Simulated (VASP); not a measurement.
# CsCaF3: lattice, stiffness and zone-centre modes

What lattice, stiffness and vibrations does CsCaF3 have at one level of theory? The starting structure is a computed structure from the Materials Project. All runs use LDA.

Method: Kohn-Sham DFT with plane waves and PAW; LDA, in VASP 6.6.1.

### Step 1. Set-up

The structure is cubic, space group Pm-3m (No. 221). The conventional cell has a = 4.521 Å, b = 4.521 Å, c = 4.521 Å, α = 90.00°, β = 90.00°, γ = 90.00°. Nearest to Cs lie 12 F at 3.20 Å. Nearest to Ca lie 6 F at 2.26 Å. Nearest to F lie 2 Ca at 2.26 Å and 4 Cs at 3.20 Å. Farther neighbours and most contacts between anions are not listed.

### Step 2. Relaxation

This run starts from the cell of an earlier relaxation, which isn't shown; the restart sets up the plane waves anew.

Contents of INCAR:

```
SYSTEM = CsCaF3
PREC = Accurate
ENCUT = 560
EDIFF = 1E-07
NELM = 100
ISMEAR = 0
SIGMA = 0.03
LREAL = .FALSE.
ALGO = Normal
GGA = CA
NBANDS = 26
LORBIT = 11
LWAVE = .FALSE.
LCHARG = .FALSE.
KPAR = 8
IBRION = 2
NSW = 50
ISIF = 3
EDIFFG = -0.002
```

Contents of POSCAR:

```
CsCaF3
1.0
    4.4158482239      0.0000000000      0.0000000000
    0.0000000000      4.4158482239      0.0000000000
    0.0000000000      0.0000000000      4.4158482239
Cs Ca F
1 1 3
Direct
    0.0000000000      0.0000000000      0.0000000000
    0.5000000000      0.5000000000      0.5000000000
    0.5000000000      0.5000000000      0.0000000000
    0.5000000000      0.0000000000      0.5000000000
    0.0000000000      0.5000000000      0.5000000000
```

Contents of KPOINTS:

```
Automatic mesh
0
Gamma
6 6 6
0 0 0
```

Potentials, in the order of the species: Cs_sv, Ca_sv and F (LDA family, release 64).

Run with:

```bash
$ mpirun -np 8 vasp_std
```

The log of the run:

```text
[banner, memory and clock lines left out]
running    8 mpi-ranks, on    1 nodes
 distrk:  each k-point on    1 cores,    8 groups
 distr:  one band on    1 cores,    1 groups

 POSCAR found type information on POSCAR CsCaF
 POSCAR found :  3 types and       5 ions
|                                                                             |
|           W    W    AA    RRRRR   N    N  II  N    N   GGGG   !!!           |
|           W    W   A  A   R    R  NN   N  II  NN   N  G    G  !!!           |
|           W    W  A    A  R    R  N N  N  II  N N  N  G       !!!           |
|           W WW W  AAAAAA  RRRRR   N  N N  II  N  N N  G  GGG   !            |
|           WW  WW  A    A  R   R   N   NN  II  N   NN  G    G                |
|           W    W  A    A  R    R  N    N  II  N    N   GGGG   !!!           |
|                                                                             |
|     For optimal performance we recommend to set                             |
|       NCORE = 2 up to number-of-cores-per-socket                            |
|     NCORE specifies how many cores store one orbital (NPAR=cpu/NCORE).      |
|     This setting can greatly improve the performance of VASP for DFT.       |
|     The default, NCORE=1 might be grossly inefficient on modern             |
|     multi-core architectures or massively parallel machines. Do your        |
|     Unfortunately you need to use the default for GW and RPA                |
|     calculations (for HF NCORE is supported but not extensively tested      |
|     yet).                                                                   |
|                                                                             |

 LDA part: xc-table for (Slater(with rela. corr.)+CA(PZ))
 , standard interpolation
 POSCAR, INCAR and KPOINTS ok, starting setup
 FFT: planning ... GRIDC
 FFT: planning ... GRID_SOFT
 FFT: planning ... GRID
 WAVECAR not read
 entering main loop
       N       E                     dE             d eps       ncg     rms          rms(c)
DAV:   1     0.362513230941E+03    0.36251E+03   -0.22706E+04  1040   0.159E+03
DAV:   2    -0.642334461752E+01   -0.36894E+03   -0.35995E+03  1276   0.384E+02
DAV:   3    -0.294974364397E+02   -0.23074E+02   -0.23021E+02  1218   0.102E+02
DAV:   4    -0.307948757712E+02   -0.12974E+01   -0.12958E+01  1982   0.146E+01
DAV:   5    -0.308006228715E+02   -0.57471E-02   -0.57467E-02  1236   0.930E-01    0.966E+00
DAV:   6    -0.281751101039E+02    0.26255E+01   -0.11598E+01  1136   0.253E+01    0.364E+00
DAV:   7    -0.280810581630E+02    0.94052E-01   -0.11169E+00  1406   0.690E+00    0.214E+00
DAV:   8    -0.279919640533E+02    0.89094E-01   -0.18786E-01  1336   0.393E+00    0.520E-01
DAV:   9    -0.279843497121E+02    0.76143E-02   -0.56251E-02  1390   0.153E+00    0.181E-01
DAV:  10    -0.279842748758E+02    0.74836E-04   -0.50609E-03  1248   0.489E-01    0.313E-02
DAV:  11    -0.279842398139E+02    0.35062E-04   -0.22190E-04  1438   0.101E-01    0.170E-02
DAV:  12    -0.279842314831E+02    0.83307E-05   -0.53913E-05  1484   0.678E-02    0.832E-03
DAV:  13    -0.279842311470E+02    0.33615E-06   -0.66655E-06  1502   0.195E-02    0.256E-03
DAV:  14    -0.279842311731E+02   -0.26061E-07   -0.30359E-07  1238   0.431E-03
   1 F= -.27984231E+02 E0= -.27984231E+02  d E =-.279842E+02
 curvature:   0.00 expect dE= 0.000E+00 dE for cont linesearch  0.000E+00
 trial: gam= 0.00000 g(F)=  0.000E+00 g(S)=  0.134E-08 ort = 0.000E+00 (trialstep = 0.100E+01)
 search vector abs. value=  0.144E-08
 reached required accuracy - stopping structural energy minimisation
```

Wall time 5.2 s (8 MPI ranks of Intel Xeon 6975P-C (Granite Rapids), shared host); peak memory 1.7 GiB; 36 s of CPU time.

The logs omit lines about the potential files and the build; timing stands in the text.

From OUTCAR (step 2):

```text
ion  position               nearest neighbor table
   1  0.000  0.000  0.000-
   2  0.500  0.500  0.500-   3 2.21   4 2.21   5 2.21   3 2.21   4 2.21   5 2.21
   3  0.500  0.500  0.000-   2 2.21   2 2.21
   4  0.500  0.000  0.500-   2 2.21   2 2.21
   5  0.000  0.500  0.500-   2 2.21   2 2.21

  LATTYP: Found a simple cubic cell.
 ALAT       =     4.4158482239

 Subroutine GETGRP returns: Found 48 space group operations
 (whereof 48 operations were pure point group operations)

The static configuration has the point symmetry O_h .

 Found     20 irreducible k-points:

   k-points           NKPTS =     20   k-points in BZ     NKDIM =     20   number of bands    NBANDS=     26

   dimension x,y,z NGX =    36 NGY =   36 NGZ =   36
   dimension x,y,z NGXF=    72 NGYF=   72 NGZF=   72

   ENCUT  =  560.0 eV  41.16 Ry    6.42 a.u.   8.52  8.52  8.52*2*pi/ulx,y,z

   NELECT =      40.0000    total number of electrons

 k-points in reciprocal lattice and weights: Automatic mesh
   0.00000000  0.00000000  0.00000000       0.005
   0.16666667  0.00000000  0.00000000       0.028
   0.33333333  0.00000000  0.00000000       0.028
   0.50000000  0.00000000  0.00000000       0.014
   0.16666667  0.16666667  0.00000000       0.056
   0.33333333  0.16666667  0.00000000       0.111
   0.50000000  0.16666667  0.00000000       0.056
   0.33333333  0.33333333  0.00000000       0.056
   0.50000000  0.33333333  0.00000000       0.056
[...]
0.50000000  0.50000000  0.33333333       0.028
   0.50000000  0.50000000  0.50000000       0.005

 average (electrostatic) potential at core
       1 -47.1629       2 -45.2596       3 -76.7945       4 -76.7945       5 -76.7945

 E-fermi :  -1.5553

 k-point     1 :       0.0000    0.0000    0.0000
  band No.  band energies     occupation
    ...
     16      -2.1699      2.00000
     17      -2.1699      2.00000
     18      -1.6885      2.00000
     19      -1.6885      2.00000
     20      -1.6885      2.00000
     21       5.5688      0.00000
     22       6.3829      0.00000
     23       6.3829      0.00000
     24       6.8553      0.00000
     25       6.8553      0.00000
    ...

 k-point     2 :       0.1667    0.0000    0.0000
  band No.  band energies     occupation
    ...
     16      -2.1863      2.00000
     17      -2.1863      2.00000
     18      -1.9343      2.00000
     19      -1.7427      2.00000
     20      -1.7427      2.00000
     21       6.0014      0.00000
     22       6.6145      0.00000
     23       6.8354      0.00000
     24       6.9640      0.00000
     25       7.1090      0.00000
    ...

 k-point     3 :       0.3333    0.0000    0.0000
  band No.  band energies     occupation
    ...
     16      -2.3163      2.00000
     17      -2.1531      2.00000
     18      -2.1531      2.00000
     19      -1.8617      2.00000
     20      -1.8617      2.00000
     21       6.7684      0.00000
     22       7.1381      0.00000
     23       7.2255      0.00000
     24       7.7144      0.00000
     25       7.7144      0.00000
    ...

  Total        0.0002155      0.0002155      0.0002155     -0.0000000     -0.0000000      0.0000000
  in kB        0.0040092      0.0040092      0.0040092     -0.0000000     -0.0000000      0.0000000
  external PRESSURE =       0.0040092 kB  Pullay stress =       0.0000000 kB

  energy-cutoff  :      560.00
  volume of cell :       86.11
      direct lattice vectors                 reciprocal lattice vectors
     4.415848224  0.000000000  0.000000000     0.226457059  0.000000000  0.000000000
     0.000000000  4.415848224  0.000000000     0.000000000  0.226457059  0.000000000
     0.000000000  0.000000000  4.415848224     0.000000000  0.000000000  0.226457059

 POSITION                                       TOTAL-FORCE (eV/Angst)
 -----------------------------------------------------------------------------------
      0.00000      0.00000      0.00000         0.000000      0.000000      0.000000
      2.20792      2.20792      2.20792         0.000000      0.000000      0.000000
      2.20792      2.20792      0.00000         0.000000      0.000000      0.000000
      2.20792      0.00000      2.20792         0.000000      0.000000      0.000000
      0.00000      2.20792      2.20792         0.000000      0.000000      0.000000
 -----------------------------------------------------------------------------------
    total drift:                                0.000000      0.000000      0.000000

  FREE ENERGIE OF THE ION-ELECTRON SYSTEM (eV)
  ---------------------------------------------------
  free  energy   TOTEN  =       -27.9842311731 eV

  energy  without entropy=      -27.9842311731  energy(sigma->0) =      -27.98423117

 reached required accuracy - stopping structural energy minimisation

 total charge
# of ion       s       p       d       tot
------------------------------------------
    1        1.827   4.694   0.038   6.558
    2        2.035   5.886   0.300   8.221
    3        1.723   4.353   0.000   6.076
    4        1.723   4.353   0.000   6.076
    5        1.723   4.353   0.000   6.076
--------------------------------------------------
tot          9.029  23.639   0.338  33.006

[... 3 further parts left out ...]
```

CONTCAR:

```
CsCaF3
   1.00000000000000
     4.4158482239000003    0.0000000000000000    0.0000000000000000
     0.0000000000000000    4.4158482239000003    0.0000000000000000
     0.0000000000000000    0.0000000000000000    4.4158482239000003
  Cs              Ca              F
     1     1     3
Direct
     0.0000000000000000    0.0000000000000000    0.0000000000000000
     0.5000000000000000    0.5000000000000000    0.5000000000000000
     0.5000000000000000    0.5000000000000000    0.0000000000000000
     0.5000000000000000    0.0000000000000000    0.5000000000000000
     0.0000000000000000    0.5000000000000000    0.5000000000000000
```

The run keeps the 48 symmetry operations of its start, so it cannot find a distortion of lower symmetry.

The relaxed cell holds 17.222 Å³ an atom, with a = 4.416 Å (-2.3 % against the database cell). Pressures at 0.985 and 1.015 times this volume, from two more relaxations that aren't shown, give a bulk modulus of 64.9 GPa.

### Step 3. Elastic constants

Contents of INCAR:

```
SYSTEM = CsCaF3
PREC = Accurate
ENCUT = 800
EDIFF = 1E-08
NELM = 100
ISMEAR = 0
SIGMA = 0.03
LREAL = .FALSE.
ALGO = Normal
GGA = CA
NBANDS = 26
LORBIT = 11
LWAVE = .FALSE.
LCHARG = .FALSE.
KPAR = 8
IBRION = 6
NFREE = 2
POTIM = 0.015
ISIF = 3
NSW = 1
```

POSCAR is that of step 2.

KPOINTS is that of step 2.

Run with:

```bash
$ mpirun -np 8 vasp_std
```

The log of the run:

```text
[banner, memory and clock lines left out]
running    8 mpi-ranks, on    1 nodes
[...]
[... a notice as in an earlier step ...]

 LDA part: xc-table for (Slater(with rela. corr.)+CA(PZ))
 , standard interpolation
 POSCAR, INCAR and KPOINTS ok, starting setup
[...]
entering main loop
       N       E                     dE             d eps       ncg     rms          rms(c)
DAV:   1     0.442149253129E+03    0.44215E+03   -0.27670E+04  1040   0.210E+03
DAV:   2     0.861633708550E+00   -0.44129E+03   -0.43176E+03  1312   0.444E+02
DAV:   3    -0.291944642034E+02   -0.30056E+02   -0.29992E+02  1180   0.121E+02
DAV:   4    -0.308035284428E+02   -0.16091E+01   -0.16077E+01  2008   0.170E+01
[...]
DAV:   9    -0.280002346876E+02    0.71064E-02   -0.54185E-02  1370   0.151E+00    0.183E-01
DAV:  10    -0.280001397648E+02    0.94923E-04   -0.49611E-03  1232   0.490E-01    0.315E-02
DAV:  11    -0.280001031959E+02    0.36569E-04   -0.22188E-04  1394   0.104E-01    0.171E-02
[...]
2 F= -.27992718E+02 E0= -.27992718E+02  d E =-.242478E-22
   3 F= -.27991119E+02 E0= -.27991119E+02  d E =-.207944E-25
   4 F= -.27992718E+02 E0= -.27992718E+02  d E =-.243535E-22
   5 F= -.27991119E+02 E0= -.27991119E+02  d E =-.208137E-25
   6 F= -.27992718E+02 E0= -.27992718E+02  d E =-.242522E-22
   7 F= -.27991119E+02 E0= -.27991119E+02  d E =-.209768E-25
   8 F= -.27998552E+02 E0= -.27998552E+02  d E =-.522588E-37
   9 F= -.27998552E+02 E0= -.27998552E+02  d E =-.527115E-37
  10 F= -.27998552E+02 E0= -.27998552E+02  d E =-.527393E-37
  11 F= -.27998552E+02 E0= -.27998552E+02  d E =-.525659E-37
  12 F= -.27998552E+02 E0= -.27998552E+02  d E =-.526524E-37
  13 F= -.27998552E+02 E0= -.27998552E+02  d E =-.525770E-37
  14 F= -.27999877E+02 E0= -.27999877E+02  d E =-.179749E-12
  15 F= -.27999877E+02 E0= -.27999877E+02  d E =-.179770E-12
  16 F= -.27999087E+02 E0= -.27999087E+02  d E =-.148573E-12
  17 F= -.27999087E+02 E0= -.27999087E+02  d E =-.148968E-12
  18 F= -.27999964E+02 E0= -.27999964E+02  d E =-.179768E-12
  19 F= -.27999964E+02 E0= -.27999964E+02  d E =-.179008E-12
  20 F= -.27999109E+02 E0= -.27999109E+02  d E =-.149240E-12
  21 F= -.27999109E+02 E0= -.27999109E+02  d E =-.149604E-12
 Finite differences progress:
  Degree of freedom:  10/ 10
  Displacement:        2/  2
  Total:              20/ 20
```

It took 4.7 min on 8 MPI ranks; peak memory 5.3 GiB; 37 min of CPU time.

OUTCAR, selected parts (step 3):

```text
  Total        0.0239294      0.0239294      0.0334115      0.0000000     -0.0000000      0.0000000
  in kB        0.4452464      0.4452464      0.6216755      0.0000000     -0.0000000      0.0000000
  external PRESSURE =       0.5040561 kB  Pullay stress =       0.0000000 kB

 POSITION                                       TOTAL-FORCE (eV/Angst)
 -----------------------------------------------------------------------------------
      0.00000      0.00000      0.00000        -0.000000      0.000000     -0.004792
      2.20792      2.20792      2.20792        -0.000000      0.000000     -0.105017
      2.20792      2.20792     -0.01500         0.000000      0.000000      0.131230
      2.20792      0.00000      2.20792         0.000000      0.000000     -0.010710
      0.00000      2.20792      2.20792         0.000000      0.000000     -0.010710
 -----------------------------------------------------------------------------------
    total drift:                               -0.000004     -0.000000      0.000011

  FREE ENERGIE OF THE ION-ELECTRON SYSTEM (eV)
  ---------------------------------------------------
  free  energy   TOTEN  =       -27.9991092849 eV

  energy  without entropy=      -27.9991092849  energy(sigma->0) =      -27.99910928

[... 1 part as in an earlier step ...]

[... 2 further parts left out ...]
[key lines of the parts left out:]
E-fermi :  -1.5565
```

The log as kept lacks single lines of electronic cycles.

The last energy, forces and stress in OUTCAR belong to the last displaced cell, not to that of POSCAR.

The elastic tensor has C11 = 135.2, C12 = 31.4, C44 = 25.5 GPa; its Hill averages are a bulk modulus of 66.0 and a shear modulus of 34.1 GPa.

### Step 4. Modes of the relaxed cell

Contents of INCAR:

```
SYSTEM = CsCaF3
PREC = Accurate
ENCUT = 560
EDIFF = 1E-08
NELM = 100
ISMEAR = 0
SIGMA = 0.03
LREAL = .FALSE.
ALGO = Normal
GGA = CA
NBANDS = 26
LORBIT = 11
LWAVE = .FALSE.
LCHARG = .FALSE.
KPAR = 8
IBRION = 8
LEPSILON = .TRUE.
LPEAD = .TRUE.
ISIF = 2
```

POSCAR is that of step 3.

Contents of KPOINTS:

```
Automatic mesh
0
Gamma
8 8 8
0 0 0
```

Run with:

```bash
$ mpirun -np 8 vasp_std
```

The log of the run:

```text
[... set-up lines as in an earlier step ...]
 entering main loop
       N       E                     dE             d eps       ncg     rms          rms(c)
DAV:   1     0.371108729572E+03    0.37111E+03   -0.22856E+04  1820   0.159E+03
DAV:   2    -0.599454052709E+01   -0.37710E+03   -0.36860E+03  2304   0.387E+02
DAV:   3    -0.295213946639E+02   -0.23527E+02   -0.23470E+02  2116   0.102E+02
DAV:   4    -0.307962074107E+02   -0.12748E+01   -0.12734E+01  3464   0.145E+01
[...]
DAV:  13    -0.279842428404E+02    0.11470E-06   -0.66531E-06  2512   0.192E-02    0.252E-03
DAV:  14    -0.279842428718E+02   -0.31417E-07   -0.32027E-07  2418   0.411E-03    0.806E-04
DAV:  15    -0.279842428809E+02   -0.90095E-08   -0.45263E-08  2266   0.141E-03
   1 F= -.27984243E+02 E0= -.27984243E+02  d E =-.272291E-12
 Linear response reoptimize wavefunctions to high precision
DAV:   1    -0.279842428780E+02    0.28535E-08   -0.16441E-08  2120   0.859E-04
DAV:   2    -0.279842428780E+02   -0.47294E-10   -0.59134E-10  1042   0.170E-04
 Linear response to external field (no local field effect), progress :
[...]
RMM:  15    -0.530041058935E+00   -0.13712E-08    0.32057E-08 13795   0.553E-05    0.846E-07
 first order change of Fermi-energy   0.57559E-04
 force on displaced ion       3 direction 1 :  -1.121   0.000   0.000
 Born effective charge ion    3 direction 1 :  -1.096   0.000   0.000
 Linear response progress:
  Degree of freedom:   4/  4
       N       E                     dE             d eps       ncg     rms          rms(c)
RMM:   1    -0.542469617413E+00   -0.54247E+00    0.50383E-01  7150   0.340E+00
RMM:   2    -0.529244777780E+00    0.13225E-01   -0.19068E-02  6419   0.623E-01    0.932E-02
RMM:   3    -0.530605881685E+00   -0.13611E-02   -0.21548E-03  6889   0.164E-01    0.525E-02
RMM:   4    -0.532176552476E+00   -0.15707E-02   -0.58721E-04  6836   0.108E-01    0.126E-02
[...]
RMM:  12    -0.532331352288E+00   -0.20408E-06   -0.32764E-07  8796   0.139E-04    0.121E-05
RMM:  13    -0.532331419606E+00   -0.67318E-07   -0.26321E-07  8890   0.899E-05    0.296E-06
RMM:  14    -0.532331424244E+00   -0.46383E-08   -0.64269E-08  8922   0.669E-05    0.275E-06
 first order change of Fermi-energy  -0.14786E-02
 force on displaced ion       3 direction 3 :   0.000  -0.000  -8.707
 Born effective charge ion    3 direction 3 :   0.000   0.000  -1.610
 Born effective charges drift removed
 Linear response finished
```

Elapsed: 3.1 min, on 8 MPI ranks; peak memory 7.3 GiB.

Parts of OUTCAR (step 4):

```text
  Total        0.0018175      0.0018175      0.0018175      0.0000000      0.0000000     -0.0000000
  in kB        0.0338167      0.0338167      0.0338167      0.0000000      0.0000000     -0.0000000
  external PRESSURE =       0.0338167 kB  Pullay stress =       0.0000000 kB

 MACROSCOPIC STATIC DIELECTRIC TENSOR (including local field effects in DFT)
 ------------------------------------------------------
           2.471416    -0.000000     0.000000
          -0.000000     2.471416    -0.000000
           0.000000    -0.000000     2.471416
 ------------------------------------------------------

 MACROSCOPIC STATIC DIELECTRIC TENSOR IONIC CONTRIBUTION
 ------------------------------------------------------
           6.851589     0.000000     0.000000
           0.000000     6.851589     0.000000
           0.000000     0.000000     6.851589
 ------------------------------------------------------

[... 2 parts as in an earlier step ...]

[... 1 further part left out ...]
```

The zone-centre modes at 17.222 Å³ an atom are T1u (3) 411.3, T1u (2) 171.3, T2u 117.8, T1u (1) 94.3 cm⁻¹.

(Continued in part 2 of 2.)

[Lines on the potential files, build, host, timing and source positions are cut from VASP's logs without a mark.]

[Logs are printed without paths, hosts, clocks, repeated set-up lines and the standing remarks that a program may print on its own settings, such as how far it seeks lower states.]

[Hosts, paths, dates, database ids (printed as entryN), source tags and the programs' standing remarks are cut or masked in the printed files.]
